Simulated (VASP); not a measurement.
# SrSnP (P4/nmm) in VASP: single point with LDA

Aim: the single point of SrSnP with LDA.

Everything below comes from runs of VASP 6.6.1. Logs are shortened: lines on timing, memory, paths and dates and some standing lists are left out, and cuts for length are marked.

## (1) The cell of the first run

Symmetry: P4/nmm, No. 129, tetragonal system. The conventional cell has a = 4.329 Å, b = 4.329 Å, c = 9.190 Å, α = 90.00°, β = 90.00°, γ = 90.00°. Sr (site symmetry 4mm) has 5 P at 3.06 Å and 5 Sn at 3.52 to 3.99 Å within 4.0 Å. Within 3.6 Å of Sn (site symmetry 4mm) lie 1 P at 2.61 Å and 4 Sn at 3.21 Å and 1 Sr at 3.52 Å. P (site symmetry 4mm) has 1 Sn at 2.61 Å and 5 Sr at 3.06 Å within 3.4 Å.

## (2) Single point, LDA

Contents of INCAR:

```
SYSTEM = SrSnP
PREC = Accurate
ENCUT = 520
EDIFF = 1E-7
ISMEAR = -1
SIGMA = 1.0
LREAL = .FALSE.
LASPH = .TRUE.
NELM = 100
ALGO = Normal
ISIF = 2
LWAVE = .FALSE.
LCHARG = .FALSE.
NBANDS = 38
```

Contents of KPOINTS:

```
regular mesh
0
G
  8 8 4
  0 0 0
```

Contents of POSCAR:

```
SrSnP
1.0
    4.3291563736      0.0000000000      0.0000000000
    0.0000000000      4.3291563736      0.0000000000
    0.0000000000      0.0000000000      9.1896731151
Sr Sn P
2 2 2
Direct
    0.0000000000      0.5000000000      0.6688027615
    0.5000000000      0.0000000000      0.3311972385
    0.5000000000      0.0000000000      0.9479298263
    0.0000000000      0.5000000000      0.0520701737
    0.0000000000      0.5000000000      0.3363610847
    0.5000000000      0.0000000000      0.6636389153
```

Potentials or basis: VASP PAW LDA potentials, release 64 (Sr_sv, Sn_d, P).

Command:

```
$ cat potpaw_LDA.64/Sr_sv/POTCAR potpaw_LDA.64/Sn_d/POTCAR potpaw_LDA.64/P/POTCAR > POTCAR
$ mpirun -np 1 vasp_std > vasp.out
```

OUTCAR:

```text
SYSTEM = SrSnP
   PREC = Accurate
   ENCUT = 520
   EDIFF = 1E-7
   ISMEAR = -1
   LREAL = .FALSE.
   LASPH = .TRUE.
   NELM = 100
   ISIF = 2

 ion  position               nearest neighbor table
   1  0.000  0.500  0.669-   5 3.06   6 3.06   6 3.06   6 3.06   6 3.06   4 3.52   3 3.99   3 3.99
                             3 3.99   3 3.99   2 4.36   2 4.36   2 4.36   2 4.36
   2  0.500  0.000  0.331-   6 3.06   5 3.06   5 3.06   5 3.06   5 3.06   3 3.52   4 3.99   4 3.99
                             4 3.99   4 3.99   1 4.36   1 4.36   1 4.36   1 4.36
   3  0.500  0.000  0.948-   6 2.61   4 3.21   4 3.21   4 3.21   4 3.21   2 3.52   1 3.99   1 3.99
                             1 3.99   1 3.99
   4  0.000  0.500  0.052-   5 2.61   3 3.21   3 3.21   3 3.21   3 3.21   1 3.52   2 3.99   2 3.99
                             2 3.99   2 3.99
   5  0.000  0.500  0.336-   4 2.61   1 3.06   2 3.06   2 3.06   2 3.06   2 3.06
   6  0.500  0.000  0.664-   3 2.61   2 3.06   1 3.06   1 3.06   1 3.06   1 3.06

  LATTYP: Found a simple tetragonal cell.
 ALAT       =     4.3291563736
 C/A-ratio  =     2.1227399341

  Lattice vectors:

 A1 = (   4.3291563736,   0.0000000000,   0.0000000000)
 A2 = (   0.0000000000,   4.3291563736,   0.0000000000)
 A3 = (   0.0000000000,   0.0000000000,   9.1896731151)

Analysis of symmetry for initial positions (statically):
=====================================================================
 Subroutine PRICEL returns:
 Original cell was already a primitive cell.

 Routine SETGRP: Setting up the symmetry group for a
 simple tetragonal supercell.

 Subroutine GETGRP returns: Found 16 space group operations
 (whereof  8 operations were pure point group operations)
 out of a pool of 16 trial point group operations.

The static configuration has the point symmetry D_2d.
 The point group associated with its full space group is D_4h.

Analysis of symmetry for dynamics (positions and initial velocities):
=====================================================================
 Subroutine PRICEL returns:
 Original cell was already a primitive cell.

 Routine SETGRP: Setting up the symmetry group for a
 simple tetragonal supercell.

 Subroutine GETGRP returns: Found 16 space group operations
 (whereof  8 operations were pure point group operations)
 out of a pool of 16 trial point group operations.

The dynamic configuration has the point symmetry D_2d.
 The point group associated with its full space group is D_4h.

 Subroutine INISYM returns: Found 16 space group operations
 (whereof  8 operations are pure point group operations),
 and found     1 'primitive' translations

----------------------------------------------------------------------------------------

                                     Primitive cell

  volume of cell :     172.2291

  direct lattice vectors                    reciprocal lattice vectors
     4.329156374  0.000000000  0.000000000     0.230991887  0.000000000  0.000000000
     0.000000000  4.329156374  0.000000000     0.000000000  0.230991887  0.000000000
     0.000000000  0.000000000  9.189673115     0.000000000  0.000000000  0.108817799

  length of vectors
     4.329156374  4.329156374  9.189673115     0.230991887  0.230991887  0.108817799

  position of ions in fractional coordinates (direct lattice)
     0.000000000  0.500000000  0.668802761
     0.500000000  0.000000000  0.331197239
     0.500000000  0.000000000  0.947929826
     0.000000000  0.500000000  0.052070174
     0.000000000  0.500000000  0.336361085
     0.500000000  0.000000000  0.663638915

  ion indices of the primitive-cell ions
   primitive index   ion index
                 1           1
                 2           2
                 3           3
                 4           4
                 5           5
                 6           6

----------------------------------------------------------------------------------------

 KPOINTS: regular mesh

Automatic generation of k-mesh.
 Grid dimensions read from file:
 generate k-points for:    8    8    4

 Generating k-lattice:

  Cartesian coordinates                     Fractional coordinates (reciprocal lattice)
     0.028873986  0.000000000  0.000000000     0.125000000  0.000000000  0.000000000
     0.000000000  0.028873986  0.000000000     0.000000000  0.125000000  0.000000000
     0.000000000  0.000000000  0.027204450     0.000000000  0.000000000  0.250000000

  Length of vectors
     0.028873986  0.028873986  0.027204450

  Shift w.r.t. Gamma in fractional coordinates (k-lattice)
     0.000000000  0.000000000  0.000000000

 Subroutine IBZKPT returns following result:
 ===========================================

 Found     45 irreducible k-points:

 Following reciprocal coordinates:
            Coordinates               Weight
  0.000000  0.000000  0.000000      1.000000
  0.125000  0.000000  0.000000      4.000000
  0.250000  0.000000  0.000000      4.000000
  0.375000  0.000000  0.000000      4.000000
  0.500000  0.000000  0.000000      2.000000
  0.125000  0.125000  0.000000      4.000000
[... 16 lines left out ...]
  0.375000  0.125000  0.250000     16.000000
  0.500000  0.125000  0.250000      8.000000
 [... further k-points ...]
   k-points           NKPTS =     45   k-points in BZ     NKDIM =     45   number of bands    NBANDS=     38
   number of dos      NEDOS =    301   number of ions     NIONS =      6
   total plane-waves  NPLWV =  71680
   dimension x,y,z NGX =    32 NGY =   32 NGZ =   70
   dimension x,y,z NGXF=    64 NGYF=   64 NGZF=  140
   ions per type =               2   2   2
   NGX,Y,Z   is equivalent  to a cutoff of  12.29, 12.29, 12.66 a.u.
   NGXF,Y,Z  is equivalent  to a cutoff of  24.58, 24.58, 25.33 a.u.
 SYSTEM =  SrSnP
   PREC   = accura    normal or accurate (medium, high low for compatibility)
   ISTART =      0    job   : 0-new  1-cont  2-samecut
   ICHARG =      2    charge: 1-file 2-atom 10-const
   ISPIN  =      1    spin polarized calculation?
   LNONCOLLINEAR =      F non collinear calculations
   LSORBIT =      F    spin-orbit coupling
   LASPH  =      T    aspherical Exc in radial PAW
   ENCUT  =  520.0 eV  38.22 Ry    6.18 a.u.   8.05  8.05 17.09*2*pi/ulx,y,z
   NELM   =    100;   NELMIN=  2; NELMDL= -5     # of ELM steps
   EDIFF  = 0.1E-06   stopping-criterion for ELM
   LREAL  =      F    real-space projection
   EDIFFG = 0.1E-05   stopping-criterion for IOM
   NSW    =      0    number of steps for IOM
   IBRION =     -1    ionic relax: 0-MD 1-quasi-New 2-CG
   NFREE  =      0    steps in history (QN), initial steepest desc. (CG)
   ISIF   =      2    stress and relaxation
   ISYM   =      2    0-nonsym 1-usesym 2-fastsym
   POTIM  = 0.5000    time-step for ionic-motion
   TEBEG  =    0.0;   TEEND  =   0.0 temperature during run
   PSTRESS=    0.0 pullay stress
   NELECT =      58.0000    total number of electrons
   NUPDOWN=      -1.0000    fix difference up-down
   EMIN   =  10.00;   EMAX   =-10.00  energy-range for DOS
   EFERMI =   0.00;   METHOD = LEGACY
   ISMEAR =    -1;   SIGMA  =   1.00  broadening in eV -4-tet -1-fermi 0-gaus
   EFERMI_NEDOS =   21; number of points for ismear=-14 and -15
   IALGO  =     38    algorithm
   IMIX   =      4    mixing-type and parameters
     AMIX     =   0.40;   BMIX     =  1.00
     AMIX_MAG =   1.60;   BMIX_MAG =  1.00
  volume/ion in A,a.u.               =      28.70       193.71
  Fermi-wavevector in a.u.,A,eV,Ry     =   1.138978  2.152356 17.650438  1.297271
  Thomas-Fermi vector in A             =   2.275682
   LORBIT       =      0    0 simple, 1 ext, 2 COOP (PROOUT), +10 PAW based schemes
   GGA     = CA    functional components
   LHFCALC =     F    Hartree Fock is set to
   AEXX    =    0.0000 exact exchange contribution
   IVDW    =     0    specifies the selected vdW correction
   LEPSILON=     F    determine dielectric tensor
   LRPA    =     F    only Hartree local field effects (RPA)
 non-spin polarized calculation
  energy-cutoff  :      520.00
  volume of cell :      172.23
 maximum number of plane-waves:      4744
   NGX = 17   NGY = 17   NGZ = 35

 number of electron      58.0000007 magnetization

 Free energy of the ion-electron system (eV)
  ---------------------------------------------------
  ext. energy  EPLUGINS =         0.00000000
  ---------------------------------------------------
  free energy    TOTEN  =       -33.66531527 eV

  energy without entropy =      -23.94796342  energy(sigma->0) =      -28.80663934

 E-fermi :   4.4465     XC(G=0):  -9.5349

 val. band max:        4.4177861111   @ k =   0.0000   0.0000   0.2500
 cond. band min:       4.5122580495   @ k =   0.2500   0.0000   0.2500
 fundamental gap:      0.0944719385
 Fermi energy:         4.4464732887

 k-point     1 :       0.0000    0.0000    0.0000
  band No.  band energies     occupation
      1     -30.2823      2.00000
      2     -30.2730      2.00000
      3     -16.9774      2.00000
      4     -16.9062      2.00000
      5     -16.8732      2.00000
      6     -16.8398      2.00000
[... 30 lines left out ...]
     37       8.4087      0.03733
     38       8.4384      0.03626

 k-point     2 :       0.1250    0.0000    0.0000
  band No.  band energies     occupation
      1     -30.2812      2.00000
      2     -30.2726      2.00000
      3     -16.9727      2.00000
      4     -16.9004      2.00000
      5     -16.8778      2.00000
      6     -16.8517      2.00000
[... 30 lines left out ...]
     37       8.4221      0.03684
     38       8.4584      0.03555

 k-point     3 :       0.2500    0.0000    0.0000
  band No.  band energies     occupation
      1     -30.2783      2.00000
      2     -30.2717      2.00000
      3     -16.9585      2.00000
      4     -16.8874      2.00000
      5     -16.8867      2.00000
      6     -16.8646      2.00000
[... 30 lines left out ...]
     37       8.6791      0.02861
[... 781 lines left out ...]
 k-point    23 :       0.3750    0.1250    0.2500
  band No.  band energies     occupation
      1     -30.2741      2.00000
      2     -30.2708      2.00000
      3     -16.9310      2.00000
      4     -16.8958      2.00000
      5     -16.8892      2.00000
      6     -16.8646      2.00000
[... 30 lines left out ...]
     37       8.6837      0.02848
     38       9.0499      0.01984

 k-point    24 :       0.5000    0.1250    0.2500
  band No.  band energies     occupation
      1     -30.2717      2.00000
      2     -30.2717      2.00000
      3     -16.9090      2.00000
      4     -16.9090      2.00000
      5     -16.8832      2.00000
      6     -16.8832      2.00000
[... 30 lines left out ...]
     37       9.1274      0.01837
     38       9.1274      0.01837

 [... further k-points ...]

------------------------ aborting loop because EDIFF is reached ----------------------------------------

  FORCE on cell =-STRESS in cart. coord.  units (eV):
  Direction    XX          YY          ZZ          XY          YZ          ZX
  --------------------------------------------------------------------------------------
  -------------------------------------------------------------------------------------
  Total       -0.1555590     -0.1555590     -0.1479306      0.0000000      0.0000000     -0.0000000
  in kB       -1.4471023     -1.4471023     -1.3761385      0.0000000      0.0000000     -0.0000000
  external PRESSURE =      -1.4234477 kB  Pullay stress =       0.0000000 kB

 VOLUME and BASIS-vectors are now :
 -----------------------------------------------------------------------------
  energy-cutoff  :      520.00
  volume of cell :      172.23
      direct lattice vectors                 reciprocal lattice vectors
     4.329156374  0.000000000  0.000000000     0.230991887  0.000000000  0.000000000
     0.000000000  4.329156374  0.000000000     0.000000000  0.230991887  0.000000000
     0.000000000  0.000000000  9.189673115     0.000000000  0.000000000  0.108817799

 POSITION                                       TOTAL-FORCE (eV/Angst)
 -----------------------------------------------------------------------------------
      0.00000      2.16458      6.14608        -0.000000      0.000000      0.001254
      2.16458      0.00000      3.04359        -0.000000      0.000000     -0.001254
      2.16458      0.00000      8.71117        -0.000000      0.000000      0.009407
      0.00000      2.16458      0.47851         0.000000      0.000000     -0.009407
      0.00000      2.16458      3.09105        -0.000000     -0.000000      0.007908
      2.16458      0.00000      6.09862        -0.000000      0.000000     -0.007908
 -----------------------------------------------------------------------------------
    total drift:                                0.000000      0.000000      0.000000

  FREE ENERGIE OF THE ION-ELECTRON SYSTEM (eV)
  ---------------------------------------------------
  free  energy   TOTEN  =       -33.6653152659 eV

  energy  without entropy=      -23.9479634158  energy(sigma->0) =      -28.80663934
```

Wall time 7.9 min (1 thread of Intel Xeon 6975P-C (Granite Rapids), shared host); peak memory 0.4 GiB.

What came out:

```
Free energy            : -33.6653 eV
Pressure               : -0.1 GPa
Largest force          : 0.009 eV/Å
Band gap on the k mesh : zero (bands 29 and 30 overlap by 3.00 eV)
```

Forces on the atoms (eV/Å):
```
Sr   0.000  0.000  0.001
Sr   0.000  0.000 -0.001
Sn   0.000  0.000  0.009
Sn   0.000  0.000 -0.009
P    0.000  0.000  0.008
P    0.000  0.000 -0.008
```

Caveat: the highest band is partly filled, so the run has too few bands; so wide a smearing shifts energies and pressures; spin-orbit coupling is left out, which moves the levels of the heavy elements.

The gap in the log of VASP goes by the Fermi energy; the results here count the filled bands.